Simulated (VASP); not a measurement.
# TaTc (P4mm) in VASP: single point with PBEsol

Aim: the single point of TaTc with PBEsol.

Everything below comes from runs of VASP 6.6.1. Logs are shortened: lines on timing, memory, paths and dates and some standing lists are left out, and cuts for length are marked.

### 1 The cell of the first run

The structure is tetragonal, space group P4mm (No. 99). The conventional cell has a = 3.172 Å, b = 3.172 Å, c = 3.172 Å, α = 90.00°, β = 90.00°, γ = 90.00°. Ta (site symmetry 4mm) has 8 Tc at 2.66 to 2.84 Å and 6 Ta at 3.17 Å within 3.5 Å. Tc (site symmetry 4mm) has 8 Ta at 2.66 to 2.84 Å and 6 Tc at 3.17 Å within 3.5 Å.

### 2 Single point, PBEsol

INCAR reads:

```
SYSTEM = TaTc
ALGO = Normal
EDIFF = 1E-6
ENCUT = 500
GGA = PS
GGA_COMPAT = .FALSE.
ISIF = 2
ISMEAR = 0
LASPH = .TRUE.
LCHARG = .FALSE.
LREAL = .FALSE.
LWAVE = .FALSE.
NBANDS = 19
NELM = 120
PREC = Accurate
SIGMA = 0.05
```

KPOINTS reads:

```
k-points
0
G
  10 10 10
  0 0 0
```

POSCAR reads:

```
TaTc
1.0
    3.1720000000      0.0000000000      0.0000000000
    0.0000000000      3.1720000000      0.0000000000
    0.0000000000      0.0000000000      3.1720000000
Ta Tc
1 1
Direct
    0.0472887768      0.0000000000      0.0000000000
    0.5000000000      0.5000000000      0.5000000000
```

Potentials or basis: VASP PAW PBE potentials, release 64 (Ta_pv, Tc_pv).

Command:

```
$ cat potpaw_PBE.64/Ta_pv/POTCAR potpaw_PBE.64/Tc_pv/POTCAR > POTCAR
$ mpirun -np 1 vasp_std > vasp.out
```

OUTCAR:

```text
SYSTEM = TaTc
   EDIFF = 1E-6
   ENCUT = 500
   GGA = PS
   ISIF = 2
   ISMEAR = 0
   LASPH = .TRUE.
   LREAL = .FALSE.
   NELM = 120
   PREC = Accurate

 ion  position               nearest neighbor table
   1  0.047  0.000  0.000-   2 2.66   2 2.66   2 2.66   2 2.66   2 2.84   2 2.84   2 2.84   2 2.84

   2  0.500  0.500  0.500-   1 2.66   1 2.66   1 2.66   1 2.66   1 2.84   1 2.84   1 2.84   1 2.84

  LATTYP: Found a simple cubic cell.
 ALAT       =     3.1720000000

  Lattice vectors:

 A1 = (   3.1720000000,   0.0000000000,   0.0000000000)
 A2 = (   0.0000000000,   3.1720000000,   0.0000000000)
 A3 = (   0.0000000000,   0.0000000000,   3.1720000000)

Analysis of symmetry for initial positions (statically):
=====================================================================
 Subroutine PRICEL returns:
 Original cell was already a primitive cell.

 Routine SETGRP: Setting up the symmetry group for a
 simple cubic supercell.

 Subroutine GETGRP returns: Found  8 space group operations
 (whereof  8 operations were pure point group operations)
 out of a pool of 48 trial point group operations.

The static configuration has the point symmetry C_4v.

Analysis of symmetry for dynamics (positions and initial velocities):
=====================================================================
 Subroutine PRICEL returns:
 Original cell was already a primitive cell.

 Routine SETGRP: Setting up the symmetry group for a
 simple cubic supercell.

 Subroutine GETGRP returns: Found  8 space group operations
 (whereof  8 operations were pure point group operations)
 out of a pool of 48 trial point group operations.

The dynamic configuration has the point symmetry C_4v.

 Subroutine INISYM returns: Found  8 space group operations
 (whereof  8 operations are pure point group operations),
 and found     1 'primitive' translations

----------------------------------------------------------------------------------------

                                     Primitive cell

  volume of cell :      31.9153

  direct lattice vectors                    reciprocal lattice vectors
     3.172000000  0.000000000  0.000000000     0.315258512  0.000000000  0.000000000
     0.000000000  3.172000000  0.000000000     0.000000000  0.315258512  0.000000000
     0.000000000  0.000000000  3.172000000     0.000000000  0.000000000  0.315258512

  length of vectors
     3.172000000  3.172000000  3.172000000     0.315258512  0.315258512  0.315258512

  position of ions in fractional coordinates (direct lattice)
     0.047288777  0.000000000  0.000000000
     0.500000000  0.500000000  0.500000000

  ion indices of the primitive-cell ions
   primitive index   ion index
                 1           1
                 2           2

----------------------------------------------------------------------------------------

 KPOINTS: k-points

Automatic generation of k-mesh.
 Grid dimensions read from file:
 generate k-points for:   10   10   10

 Generating k-lattice:

  Cartesian coordinates                     Fractional coordinates (reciprocal lattice)
     0.031525851  0.000000000  0.000000000     0.100000000  0.000000000  0.000000000
     0.000000000  0.031525851  0.000000000     0.000000000  0.100000000  0.000000000
     0.000000000  0.000000000  0.031525851     0.000000000  0.000000000  0.100000000

  Length of vectors
     0.031525851  0.031525851  0.031525851

  Shift w.r.t. Gamma in fractional coordinates (k-lattice)
     0.000000000  0.000000000  0.000000000

 Subroutine IBZKPT returns following result:
 ===========================================

 Found    126 irreducible k-points:

 Following reciprocal coordinates:
            Coordinates               Weight
  0.000000  0.000000  0.000000      1.000000
  0.100000  0.000000  0.000000      2.000000
  0.000000  0.100000  0.000000      4.000000
  0.200000  0.000000  0.000000      2.000000
  0.000000  0.200000  0.000000      4.000000
  0.300000  0.000000  0.000000      2.000000
[... 16 lines left out ...]
  0.500000  0.100000  0.000000      4.000000
  0.000000  0.500000  0.100000      4.000000
 [... further k-points ...]
   k-points           NKPTS =    126   k-points in BZ     NKDIM =    126   number of bands    NBANDS=     19
   number of dos      NEDOS =    301   number of ions     NIONS =      2
   total plane-waves  NPLWV =  13824
   dimension x,y,z NGX =    24 NGY =   24 NGZ =   24
   dimension x,y,z NGXF=    48 NGYF=   48 NGZF=   48
   ions per type =               1   1
   NGX,Y,Z   is equivalent  to a cutoff of  12.58, 12.58, 12.58 a.u.
   NGXF,Y,Z  is equivalent  to a cutoff of  25.16, 25.16, 25.16 a.u.
 SYSTEM =  TaTc
   PREC   = accura    normal or accurate (medium, high low for compatibility)
   ISTART =      0    job   : 0-new  1-cont  2-samecut
   ICHARG =      2    charge: 1-file 2-atom 10-const
   ISPIN  =      1    spin polarized calculation?
   LNONCOLLINEAR =      F non collinear calculations
   LSORBIT =      F    spin-orbit coupling
   LASPH  =      T    aspherical Exc in radial PAW
   ENCUT  =  500.0 eV  36.75 Ry    6.06 a.u.   5.78  5.78  5.78*2*pi/ulx,y,z
   NELM   =    120;   NELMIN=  2; NELMDL= -5     # of ELM steps
   EDIFF  = 0.1E-05   stopping-criterion for ELM
   LREAL  =      F    real-space projection
   EDIFFG = 0.1E-04   stopping-criterion for IOM
   NSW    =      0    number of steps for IOM
   IBRION =     -1    ionic relax: 0-MD 1-quasi-New 2-CG
   NFREE  =      0    steps in history (QN), initial steepest desc. (CG)
   ISIF   =      2    stress and relaxation
   ISYM   =      2    0-nonsym 1-usesym 2-fastsym
   POTIM  = 0.5000    time-step for ionic-motion
   TEBEG  =    0.0;   TEEND  =   0.0 temperature during run
   PSTRESS=    0.0 pullay stress
   NELECT =      24.0000    total number of electrons
   NUPDOWN=      -1.0000    fix difference up-down
   EMIN   =  10.00;   EMAX   =-10.00  energy-range for DOS
   EFERMI =   0.00;   METHOD = LEGACY
   ISMEAR =     0;   SIGMA  =   0.05  broadening in eV -4-tet -1-fermi 0-gaus
   EFERMI_NEDOS =   21; number of points for ismear=-14 and -15
   IALGO  =     38    algorithm
   IMIX   =      4    mixing-type and parameters
     AMIX     =   0.40;   BMIX     =  1.00
     AMIX_MAG =   1.60;   BMIX_MAG =  1.00
  volume/ion in A,a.u.               =      15.96       107.69
  Fermi-wavevector in a.u.,A,eV,Ry     =   1.488717  2.813267 30.154286  2.216277
  Thomas-Fermi vector in A             =   2.601716
   LORBIT       =      0    0 simple, 1 ext, 2 COOP (PROOUT), +10 PAW based schemes
   GGA     = PS    functional components
   LHFCALC =     F    Hartree Fock is set to
   AEXX    =    0.0000 exact exchange contribution
   IVDW    =     0    specifies the selected vdW correction
   LEPSILON=     F    determine dielectric tensor
   LRPA    =     F    only Hartree local field effects (RPA)
 non-spin polarized calculation
 Gauss-broadening in eV      SIGMA  =   0.05
  energy-cutoff  :      500.00
  volume of cell :       31.92
 maximum number of plane-waves:       840
 NGX is ok and might be reduce to    24
   NGX = 11   NGY = 11   NGZ = 11

 number of electron      23.9999999 magnetization

 Free energy of the ion-electron system (eV)
  ---------------------------------------------------
  ext. energy  EPLUGINS =         0.00000000
  ---------------------------------------------------
  free energy    TOTEN  =       -24.67853388 eV

  energy without entropy =      -24.67800910  energy(sigma->0) =      -24.67827149

 E-fermi :   9.0918     XC(G=0): -13.3387

 val. band max:        9.0749526784   @ k =   0.0000   0.5000   0.4000
 cond. band min:       9.1326412421   @ k =   0.0000   0.4000   0.4000
 fundamental gap:      0.0576885637
 Fermi energy:         9.0918444028

 k-point     1 :       0.0000    0.0000    0.0000
  band No.  band energies     occupation
      1     -29.5336      2.00000
      2     -29.5336      2.00000
      3     -29.5230      2.00000
      4     -25.1530      2.00000
      5     -25.1357      2.00000
      6     -25.1357      2.00000
[... 11 lines left out ...]
     18      17.9656      0.00000
     19      17.9656      0.00000

 k-point     2 :       0.1000    0.0000    0.0000
  band No.  band energies     occupation
      1     -29.5359      2.00000
      2     -29.5293      2.00000
      3     -29.5293      2.00000
      4     -25.1890      2.00000
      5     -25.1384      2.00000
      6     -25.1384      2.00000
[... 11 lines left out ...]
     18      17.6118      0.00000
     19      18.9537      0.00000

 k-point     3 :       0.0000    0.1000    0.0000
  band No.  band energies     occupation
      1     -29.5465      2.00000
      2     -29.5289      2.00000
      3     -29.5192      2.00000
      4     -25.1718      2.00000
      5     -25.1549      2.00000
      6     -25.1391      2.00000
[... 11 lines left out ...]
     18      17.2747      0.00000
     19      19.0063      0.00000

 k-point     4 :       0.2000    0.0000    0.0000
  band No.  band energies     occupation
      1     -29.5695      2.00000
      2     -29.5177      2.00000
      3     -29.5177      2.00000
      4     -25.2821      2.00000
      5     -25.1454      2.00000
      6     -25.1454      2.00000
[... 11 lines left out ...]
     18      16.1776      0.00000
     19      20.9644      0.00000

 k-point     5 :       0.0000    0.2000    0.0000
  band No.  band energies     occupation
      1     -29.5799      2.00000
      2     -29.5161      2.00000
      3     -29.5091      2.00000
      4     -25.2655      2.00000
      5     -25.1598      2.00000
      6     -25.1481      2.00000
[... 11 lines left out ...]
     18      15.8365      0.00000
     19      20.8794      0.00000
[... 334 lines left out ...]
      2     -29.5110      2.00000
      3     -29.4830      2.00000
      4     -25.4578      2.00000
      5     -25.1900      2.00000
      6     -25.1668      2.00000
[... 11 lines left out ...]
     18      14.2819      0.00000
     19      22.7544      0.00000

 k-point    22 :       0.1000    0.0000    0.4000
  band No.  band energies     occupation
      1     -29.6576      2.00000
      2     -29.5079      2.00000
      3     -29.4855      2.00000
      4     -25.4582      2.00000
      5     -25.1916      2.00000
      6     -25.1659      2.00000
[... 11 lines left out ...]
     18      14.2945      0.00000
     19      22.7675      0.00000

 k-point    23 :       0.5000    0.1000    0.0000
  band No.  band energies     occupation
      1     -29.6614      2.00000
      2     -29.5101      2.00000
      3     -29.4852      2.00000
      4     -25.5052      2.00000
      5     -25.1837      2.00000
      6     -25.1618      2.00000
[... 11 lines left out ...]
     18      14.3799      0.00000
     19      22.7643      0.00000

 k-point    24 :       0.0000    0.5000    0.1000
  band No.  band energies     occupation
      1     -29.6710      2.00000
      2     -29.5081      2.00000
      3     -29.4790      2.00000
      4     -25.4894      2.00000
      5     -25.1930      2.00000
      6     -25.1681      2.00000
[... 11 lines left out ...]
     18      14.1483      0.00000
     19      22.7462      0.00000

 [... further k-points ...]
[... 5 lines left out ...]
  --------------------------------------------------------------------------------------
  -------------------------------------------------------------------------------------
  Total       -0.6947282     -0.5834215     -0.5834215      0.0000000      0.0000000      0.0000000
  in kB      -34.8759438    -29.2882530    -29.2882530      0.0000000      0.0000000      0.0000000
  external PRESSURE =     -31.1508166 kB  Pullay stress =       0.0000000 kB

 VOLUME and BASIS-vectors are now :
 -----------------------------------------------------------------------------
  energy-cutoff  :      500.00
  volume of cell :       31.92
      direct lattice vectors                 reciprocal lattice vectors
     3.172000000  0.000000000  0.000000000     0.315258512  0.000000000  0.000000000
     0.000000000  3.172000000  0.000000000     0.000000000  0.315258512  0.000000000
     0.000000000  0.000000000  3.172000000     0.000000000  0.000000000  0.315258512

 POSITION                                       TOTAL-FORCE (eV/Angst)
 -----------------------------------------------------------------------------------
      0.15000      0.00000      0.00000        -1.224604      0.000000     -0.000000
      1.58600      1.58600      1.58600         1.224604     -0.000000      0.000000
 -----------------------------------------------------------------------------------
    total drift:                                0.000422      0.000000      0.000000

  FREE ENERGIE OF THE ION-ELECTRON SYSTEM (eV)
  ---------------------------------------------------
  free  energy   TOTEN  =       -24.6785338757 eV

  energy  without entropy=      -24.6780091034  energy(sigma->0) =      -24.67827149
```

It took 32 s on 1 thread of Intel Xeon (Emerald Rapids), shared host; peak memory 0.2 GiB.

What came out:

```yaml
Free_energy: -24.6785 eV
Pressure: -3.1 GPa
Largest_force: 1.225 eV/Å
Band_gap_on_the_k_mesh: zero (bands 12 and 13 overlap by 1.81 eV)
```

Forces in eV/Å, atoms in the order of the input:
```
Ta  -1.225  0.000  0.000
Tc   1.225  0.000  0.000
```

Stress tensor (GPa, compression positive):
```
-3.49  0.00  0.00
 0.00 -2.93  0.00
 0.00  0.00 -2.93
```

Caveat: the cell stands under tension; the PAW data sets were made with another functional, which shifts forces and pressure a little; spin-orbit coupling is left out, which moves the levels of the heavy elements.

The gap in the log of VASP goes by the Fermi energy; the results here count the filled bands.